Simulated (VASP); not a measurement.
# Sr3Mg (Pm-3m) in VASP: further runs

Runs on Sr3Mg. Level: PBEsol. Tasks: single point.

All numbers are computed with VASP 6.6.1; they aren't measurements. Logs are shortened: lines on timing, memory, paths and dates and some standing lists are left out, and cuts for length are marked.

## Step 1: The cell of the first run

The structure is cubic, space group Pm-3m (No. 221). Conventional cell: a = 5.650 Å, b = 5.650 Å, c = 5.650 Å, α = 90.00°, β = 90.00°, γ = 90.00°. Within 5.2 Å of Sr (site symmetry 4/mmm) lie 8 Sr at 4.00 Å and 4 Mg at 4.00 Å. Within 5.2 Å of Mg (site symmetry m-3m) lie 12 Sr at 4.00 Å.

## Step 2: Single point, PBEsol

Input file INCAR:

```
SYSTEM = Sr3Mg
PREC = Accurate
ENCUT = 520
EDIFF = 1E-6
ISMEAR = 1
SIGMA = 0.05
LREAL = .FALSE.
LASPH = .TRUE.
NELM = 60
ALGO = Normal
ISIF = 2
LWAVE = .FALSE.
LCHARG = .TRUE.
GGA = PS
LELF = .TRUE.
LVHAR = .TRUE.
NBANDS = 24
```

Input file KPOINTS:

```
Automatic mesh
0
G
  4 4 4
  0 0 0
```

Input file POSCAR:

```
Sr3Mg
1.0
    5.6502200000      0.0000000000      0.0000000000
    0.0000000000      5.6502200000      0.0000000000
    0.0000000000      0.0000000000      5.6502200000
Sr Mg
3 1
Direct
    0.5000000000      0.5000000000      0.0000000000
    0.5000000000      0.0000000000      0.5000000000
    0.0000000000      0.5000000000      0.5000000000
    0.0000000000      0.0000000000      0.0000000000
```

Potentials or basis: VASP PAW PBE potentials, release 64 (Sr_sv, Mg).

Run with:

```
$ cat potpaw_PBE.64/Sr_sv/POTCAR potpaw_PBE.64/Mg/POTCAR > POTCAR
$ mpirun -np 1 vasp_std > vasp.out
```

OUTCAR:

```text
SYSTEM = Sr3Mg
   PREC = Accurate
   ENCUT = 520
   EDIFF = 1E-6
   ISMEAR = 1
   LREAL = .FALSE.
   LASPH = .TRUE.
   NELM = 60
   ISIF = 2
   GGA = PS

 ion  position               nearest neighbor table
   1  0.500  0.500  0.000-   2 4.00   3 4.00   4 4.00   2 4.00   3 4.00   2 4.00   4 4.00   2 4.00
                             3 4.00   4 4.00   3 4.00   4 4.00
   2  0.500  0.000  0.500-   1 4.00   3 4.00   4 4.00   1 4.00   4 4.00   1 4.00   3 4.00   1 4.00
                             3 4.00   4 4.00   4 4.00   3 4.00
   3  0.000  0.500  0.500-   1 4.00   2 4.00   4 4.00   1 4.00   4 4.00   2 4.00   4 4.00   4 4.00
                             1 4.00   2 4.00   1 4.00   2 4.00
   4  0.000  0.000  0.000-   1 4.00   2 4.00   3 4.00   2 4.00   3 4.00   1 4.00   3 4.00   3 4.00
                             1 4.00   2 4.00   2 4.00   1 4.00

  LATTYP: Found a simple cubic cell.
 ALAT       =     5.6502200000

  Lattice vectors:

 A1 = (   5.6502200000,   0.0000000000,   0.0000000000)
 A2 = (   0.0000000000,   5.6502200000,   0.0000000000)
 A3 = (   0.0000000000,   0.0000000000,   5.6502200000)

Analysis of symmetry for initial positions (statically):
=====================================================================
 Subroutine PRICEL returns:
 Original cell was already a primitive cell.

 Routine SETGRP: Setting up the symmetry group for a
 simple cubic supercell.

 Subroutine GETGRP returns: Found 48 space group operations
 (whereof 48 operations were pure point group operations)
 out of a pool of 48 trial point group operations.

The static configuration has the point symmetry O_h .

Analysis of symmetry for dynamics (positions and initial velocities):
=====================================================================
 Subroutine PRICEL returns:
 Original cell was already a primitive cell.

 Routine SETGRP: Setting up the symmetry group for a
 simple cubic supercell.

 Subroutine GETGRP returns: Found 48 space group operations
 (whereof 48 operations were pure point group operations)
 out of a pool of 48 trial point group operations.

The dynamic configuration has the point symmetry O_h .

 Subroutine INISYM returns: Found 48 space group operations
 (whereof 48 operations are pure point group operations),
 and found     1 'primitive' translations

----------------------------------------------------------------------------------------

                                     Primitive cell

  volume of cell :     180.3832

  direct lattice vectors                    reciprocal lattice vectors
     5.650220000  0.000000000  0.000000000     0.176984259  0.000000000  0.000000000
     0.000000000  5.650220000  0.000000000     0.000000000  0.176984259  0.000000000
     0.000000000  0.000000000  5.650220000     0.000000000  0.000000000  0.176984259

  length of vectors
     5.650220000  5.650220000  5.650220000     0.176984259  0.176984259  0.176984259

  position of ions in fractional coordinates (direct lattice)
     0.500000000  0.500000000  0.000000000
     0.500000000  0.000000000  0.500000000
     0.000000000  0.500000000  0.500000000
     0.000000000  0.000000000  0.000000000

  ion indices of the primitive-cell ions
   primitive index   ion index
                 1           1
                 2           2
                 3           3
                 4           4

----------------------------------------------------------------------------------------

 KPOINTS: Automatic mesh

Automatic generation of k-mesh.
 Grid dimensions read from file:
 generate k-points for:    4    4    4

 Generating k-lattice:

  Cartesian coordinates                     Fractional coordinates (reciprocal lattice)
     0.044246065  0.000000000  0.000000000     0.250000000  0.000000000  0.000000000
     0.000000000  0.044246065  0.000000000     0.000000000  0.250000000  0.000000000
     0.000000000  0.000000000  0.044246065     0.000000000  0.000000000  0.250000000

  Length of vectors
     0.044246065  0.044246065  0.044246065

  Shift w.r.t. Gamma in fractional coordinates (k-lattice)
     0.000000000  0.000000000  0.000000000

 Subroutine IBZKPT returns following result:
 ===========================================

 Found     10 irreducible k-points:

 Following reciprocal coordinates:
            Coordinates               Weight
  0.000000  0.000000  0.000000      1.000000
  0.250000  0.000000  0.000000      6.000000
  0.500000  0.000000  0.000000      3.000000
  0.250000  0.250000  0.000000     12.000000
  0.500000  0.250000  0.000000     12.000000
  0.500000  0.500000  0.000000      3.000000
  0.250000  0.250000  0.250000      8.000000
  0.500000  0.250000  0.250000     12.000000
  0.500000  0.500000  0.250000      6.000000
  0.500000  0.500000  0.500000      1.000000
   k-points           NKPTS =     10   k-points in BZ     NKDIM =     10   number of bands    NBANDS=     24
   number of dos      NEDOS =    301   number of ions     NIONS =      4
   total plane-waves  NPLWV =  74088
   dimension x,y,z NGX =    42 NGY =   42 NGZ =   42
   dimension x,y,z NGXF=    84 NGYF=   84 NGZF=   84
   ions per type =               3   1
   NGX,Y,Z   is equivalent  to a cutoff of  12.36, 12.36, 12.36 a.u.
   NGXF,Y,Z  is equivalent  to a cutoff of  24.72, 24.72, 24.72 a.u.
 SYSTEM =  Sr3Mg
   PREC   = accura    normal or accurate (medium, high low for compatibility)
   ISTART =      0    job   : 0-new  1-cont  2-samecut
   ICHARG =      2    charge: 1-file 2-atom 10-const
   ISPIN  =      1    spin polarized calculation?
   LNONCOLLINEAR =      F non collinear calculations
   LSORBIT =      F    spin-orbit coupling
   LASPH  =      T    aspherical Exc in radial PAW
   ENCUT  =  520.0 eV  38.22 Ry    6.18 a.u.  10.51 10.51 10.51*2*pi/ulx,y,z
   NELM   =     60;   NELMIN=  2; NELMDL= -5     # of ELM steps
   EDIFF  = 0.1E-05   stopping-criterion for ELM
   LREAL  =      F    real-space projection
   EDIFFG = 0.1E-04   stopping-criterion for IOM
   NSW    =      0    number of steps for IOM
   IBRION =     -1    ionic relax: 0-MD 1-quasi-New 2-CG
   NFREE  =      0    steps in history (QN), initial steepest desc. (CG)
   ISIF   =      2    stress and relaxation
   ISYM   =      2    0-nonsym 1-usesym 2-fastsym
   POTIM  = 0.5000    time-step for ionic-motion
   TEBEG  =    0.0;   TEEND  =   0.0 temperature during run
   PSTRESS=    0.0 pullay stress
   NELECT =      32.0000    total number of electrons
   NUPDOWN=      -1.0000    fix difference up-down
   EMIN   =  10.00;   EMAX   =-10.00  energy-range for DOS
   EFERMI =   0.00;   METHOD = LEGACY
   ISMEAR =     1;   SIGMA  =   0.05  broadening in eV -4-tet -1-fermi 0-gaus
   EFERMI_NEDOS =   21; number of points for ismear=-14 and -15
   IALGO  =     38    algorithm
   IMIX   =      4    mixing-type and parameters
     AMIX     =   0.40;   BMIX     =  1.00
     AMIX_MAG =   1.60;   BMIX_MAG =  1.00
  volume/ion in A,a.u.               =      45.10       304.32
  Fermi-wavevector in a.u.,A,eV,Ry     =   0.919869  1.738301 11.512700  0.846160
  Thomas-Fermi vector in A             =   2.045111
   LORBIT       =      0    0 simple, 1 ext, 2 COOP (PROOUT), +10 PAW based schemes
   GGA     = PS    functional components
   LHFCALC =     F    Hartree Fock is set to
   AEXX    =    0.0000 exact exchange contribution
   IVDW    =     0    specifies the selected vdW correction
   LEPSILON=     F    determine dielectric tensor
   LRPA    =     F    only Hartree local field effects (RPA)
 non-spin polarized calculation
 Methfessel and Paxton  Order N= 1 SIGMA  =   0.05
  energy-cutoff  :      520.00
  volume of cell :      180.38
 maximum number of plane-waves:      4945
   NGX = 21   NGY = 21   NGZ = 21

 number of electron      31.9999999 magnetization

 Free energy of the ion-electron system (eV)
  ---------------------------------------------------
  ext. energy  EPLUGINS =         0.00000000
  ---------------------------------------------------
  free energy    TOTEN  =        -7.09154325 eV

  energy without entropy =       -7.09136077  energy(sigma->0) =       -7.09148242

 E-fermi :   1.6459     XC(G=0):  -7.7265

 val. band max:        1.6438219573   @ k =   0.5000   0.2500   0.2500
 cond. band min:       1.6892218918   @ k =   0.5000   0.5000   0.2500
 fundamental gap:      0.0453999345
 Fermi energy:         1.6458509505

 k-point     1 :       0.0000    0.0000    0.0000
  band No.  band energies     occupation
      1     -34.6949      2.00000
      2     -34.6605      2.00000
      3     -34.6605      2.00000
      4     -16.8263      2.00000
      5     -16.8263      2.00000
      6     -16.8263      2.00000
[... 16 lines left out ...]
     23       5.0296      0.00000
     24       5.0296      0.00000

 k-point     2 :       0.2500    0.0000    0.0000
  band No.  band energies     occupation
      1     -34.6905      2.00000
      2     -34.6649      2.00000
      3     -34.6605      2.00000
      4     -16.8060      2.00000
      5     -16.8060      2.00000
      6     -16.7929      2.00000
[... 16 lines left out ...]
     23       4.5702      0.00000
     24       4.5901      0.00000

 k-point     3 :       0.5000    0.0000    0.0000
  band No.  band energies     occupation
      1     -34.6834      2.00000
      2     -34.6720      2.00000
      3     -34.6605      2.00000
      4     -16.7788      2.00000
      5     -16.7788      2.00000
      6     -16.7137      2.00000
[... 16 lines left out ...]
     23       4.0229      0.00000
     24       4.0806      0.00000

 k-point     4 :       0.2500    0.2500    0.0000
  band No.  band energies     occupation
      1     -34.6866      2.00000
      2     -34.6662      2.00000
      3     -34.6630      2.00000
      4     -16.8188      2.00000
      5     -16.7843      2.00000
      6     -16.7455      2.00000
[... 16 lines left out ...]
     23       4.1711      0.00000
     24       4.9263      0.00000

 k-point     5 :       0.5000    0.2500    0.0000
  band No.  band energies     occupation
      1     -34.6800      2.00000
      2     -34.6719      2.00000
      3     -34.6638      2.00000
      4     -16.7972      2.00000
      5     -16.7685      2.00000
      6     -16.7531      2.00000
[... 16 lines left out ...]
     23       3.9798      0.00000
     24       4.0814      0.00000

 k-point     6 :       0.5000    0.5000    0.0000
  band No.  band energies     occupation
      1     -34.6719      2.00000
      2     -34.6719      2.00000
      3     -34.6719      2.00000
      4     -16.8114      2.00000
      5     -16.7995      2.00000
      6     -16.6950      2.00000
[... 16 lines left out ...]
     23       3.8025      0.00000
     24       4.3308      0.00000

 k-point     7 :       0.2500    0.2500    0.2500
  band No.  band energies     occupation
      1     -34.6834      2.00000
      2     -34.6662      2.00000
      3     -34.6662      2.00000
      4     -16.8488      2.00000
      5     -16.7528      2.00000
      6     -16.7528      2.00000
[... 16 lines left out ...]
     23       4.2772      0.00000
     24       5.1104      0.00000

 k-point     8 :       0.5000    0.2500    0.2500
  band No.  band energies     occupation
      1     -34.6776      2.00000
      2     -34.6719      2.00000
      3     -34.6661      2.00000
      4     -16.8515      2.00000
      5     -16.7725      2.00000
      6     -16.7606      2.00000
[... 16 lines left out ...]
     23       4.3085      0.00000
     24       4.6791      0.00000

 k-point     9 :       0.5000    0.5000    0.2500
  band No.  band energies     occupation
      1     -34.6719      2.00000
      2     -34.6719      2.00000
      3     -34.6719      2.00000
      4     -16.8779      2.00000
      5     -16.7990      2.00000
      6     -16.7659      2.00000
[... 16 lines left out ...]
     23       4.3447      0.00000
     24       4.3503      0.00000

 k-point    10 :       0.5000    0.5000    0.5000
  band No.  band energies     occupation
      1     -34.6718      2.00000
      2     -34.6718      2.00000
      3     -34.6718      2.00000
      4     -16.9195      2.00000
      5     -16.7986      2.00000
      6     -16.7986      2.00000
[... 16 lines left out ...]
     23       4.0725      0.00000
     24       4.6806      0.00000

------------------------ aborting loop because EDIFF is reached ----------------------------------------

  FORCE on cell =-STRESS in cart. coord.  units (eV):
  Direction    XX          YY          ZZ          XY          YZ          ZX
  --------------------------------------------------------------------------------------
  -------------------------------------------------------------------------------------
  Total       -0.7863921     -0.7863921     -0.7863921      0.0000000      0.0000000     -0.0000000
  in kB       -6.9847945     -6.9847945     -6.9847945      0.0000000      0.0000000     -0.0000000
  external PRESSURE =      -6.9847945 kB  Pullay stress =       0.0000000 kB

 VOLUME and BASIS-vectors are now :
 -----------------------------------------------------------------------------
  energy-cutoff  :      520.00
  volume of cell :      180.38
      direct lattice vectors                 reciprocal lattice vectors
     5.650220000  0.000000000  0.000000000     0.176984259  0.000000000  0.000000000
     0.000000000  5.650220000  0.000000000     0.000000000  0.176984259  0.000000000
     0.000000000  0.000000000  5.650220000     0.000000000  0.000000000  0.176984259

 POSITION                                       TOTAL-FORCE (eV/Angst)
 -----------------------------------------------------------------------------------
      2.82511      2.82511      0.00000         0.000000      0.000000      0.000000
      2.82511      0.00000      2.82511         0.000000      0.000000      0.000000
      0.00000      2.82511      2.82511         0.000000      0.000000      0.000000
      0.00000      0.00000      0.00000         0.000000      0.000000      0.000000
 -----------------------------------------------------------------------------------
    total drift:                                0.000000     -0.000000     -0.000000

  FREE ENERGIE OF THE ION-ELECTRON SYSTEM (eV)
  ---------------------------------------------------
  free  energy   TOTEN  =        -7.0915432469 eV

  energy  without entropy=       -7.0913607660  energy(sigma->0) =       -7.09148242
```

Run time: 49 s. Hardware: 1 thread of Intel Xeon Platinum 8259CL at 2.50GHz (Skylake/Cascade Lake), shared host; peak memory 0.26 GiB.

Results:

```
Free energy            : -7.0915 eV
Pressure               : -0.7 GPa
Band gap on the k mesh : zero (bands 16 and 17 overlap by 0.47 eV)
```

Caveat: the PAW data sets were made with another functional, which shifts forces and pressure a little.

## Step 3: Single point, PBEsol

Input file INCAR:

```
PREC = Accurate
ENCUT = 520
EDIFF = 1E-6
ISMEAR = 1
SIGMA = 0.05
LREAL = False
LASPH = True
NELM = 80
ALGO = Normal
ISIF = 2
LWAVE = False
LCHARG = True
GGA = PS
LELF = True
LVHAR = True
NBANDS = 24
```

Input file KPOINTS:

```
Automatic mesh
0
Gamma
  4 4 4
```

POSCAR is that of step 2.

Potentials or basis: VASP PAW PBE potentials, release 64 (Sr_sv, Mg).

Run with:

```
$ cat potpaw_PBE.64/Sr_sv/POTCAR potpaw_PBE.64/Mg/POTCAR > POTCAR
$ mpirun -np 1 vasp_std > vasp.out
```

Wall time 54 s (1 thread of Intel Xeon Platinum 8259CL at 2.50GHz (Skylake/Cascade Lake), shared host); peak memory 0.25 GiB.

Results (log left out):

```
Free energy            : -7.0915 eV
Pressure               : -0.7 GPa
Band gap on the k mesh : zero (bands 16 and 17 overlap by 0.47 eV)
```

Levels at points of the mesh, in eV from the Fermi level:
| k point | band 13 | band 14 | band 15 | band 16 | band 17 | band 18 | band 19 | band 20 |
| --- | --- | --- | --- | --- | --- | --- | --- | --- |
| (0.00, 0.00, 0.00) | -4.17 | -1.27 | -0.05 | -0.05 | 0.72 | 0.72 | 0.72 | 0.95 |
| (0.50, 0.00, 0.00) | -3.04 | -2.56 | -0.20 | 0.29 | 0.29 | 0.95 | 1.14 | 1.42 |
| (0.50, 0.50, 0.00) | -2.36 | -1.51 | -1.51 | -0.98 | 0.29 | 1.03 | 1.29 | 1.29 |
| (0.50, 0.50, 0.50) | -2.38 | -0.76 | -0.76 | -0.76 | -0.14 | -0.14 | -0.14 | 0.47 |

Caveat: the PAW data sets were made with another functional, which shifts forces and pressure a little.
